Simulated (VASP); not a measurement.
All values below come from PBE GGA with D3 dispersion (Becke-Johnson damping), VASP's PBE PAW potentials (set 64) (plane waves; VASP). For the first row: Settings: 520 eV cut-off, 15×15×15 Γ-centred mesh, first-order Methfessel-Paxton smearing of 0.10 eV, potentials Li_sv.

| system | energy (eV/atom) |
|---|---|
| Li (bcc) | -2.0807 |
| Li atom | -0.3012 |

The atom is spin-polarised in a large box without symmetry, with one unpaired electron; no zero-point energy is added.

The cohesive energy of Li, at the equilibrium volume of this level, is -0.3012 − (-2.0807) = 1.780 eV/atom. Measured: 1.668 eV/atom at 0 K (as given by Gábor I. Csonka et al., Physical Review B (2009), arXiv:0903.4037; from 0 K enthalpies of formation; zero-point vibration energy (9/8 kB θD) added).

The compound is Li in the bcc structure.
